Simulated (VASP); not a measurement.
Runs of VASP 6.6.1 on ThGe. The structure is cubic, space group Fm-3m (No. 225). Conventional cell: a = 6.046 Å, b = 6.046 Å, c = 6.046 Å, α = 90.00°, β = 90.00°, γ = 90.00°. Th (site symmetry m-3m) has 6 Ge at 3.02 Å as nearest neighbours. Ge (site symmetry m-3m) is surrounded by 6 Th at 3.02 Å. 

```tsv
task	level	potentials or basis	cell	gap on the mesh (eV)	pressure (GPa)
single point	r2SCAN	VASP PAW PBE potentials, release 64 (Th, Ge_d)	as given	none	2.1
single point	PBEsol	VASP PAW PBE potentials, release 64 (Th, Ge_d)	as given	none	(a)
single point	r2SCAN	VASP PAW PBE potentials, release 64 (Th, Ge_d)	functional r2scan, volume scaled by 0.96	none	6.5
electric field gradients	LDA	VASP PAW LDA potentials, release 64 (Th, Ge_d)	as given	none	-3.1
```

Alike in all rows: no spin polarisation; k mesh 10 × 10 × 10; cutoff (eV) 520; smearing fermi-dirac 0.08 eV.

Task: Estimate the missing entries.

Result: (a) -1.4.

Caveats: spin-orbit coupling is left out, which moves the levels of the heavy elements; the PAW data sets were made with another functional, which shifts forces and pressure a little (some runs).

A k mesh can miss the band edges, and the runs leave out spin-orbit coupling on Ge, Th.

A gap of «none» marks a metal or a gap under the smearing width.

Timing: 4 timed runs behind this (inputs of 2 atoms) took 41 s to 3.1 min of wall time each, on one MPI rank of Intel Xeon Platinum 8259CL (Skylake/Cascade Lake). Of these: r2SCAN single point (2 runs), 2.7 to 2.8 min each; PBEsol single point, 3.1 min. The times give a sense of scale, and aren't a controlled comparison. The hosts were shared with other jobs, which can slow a run.
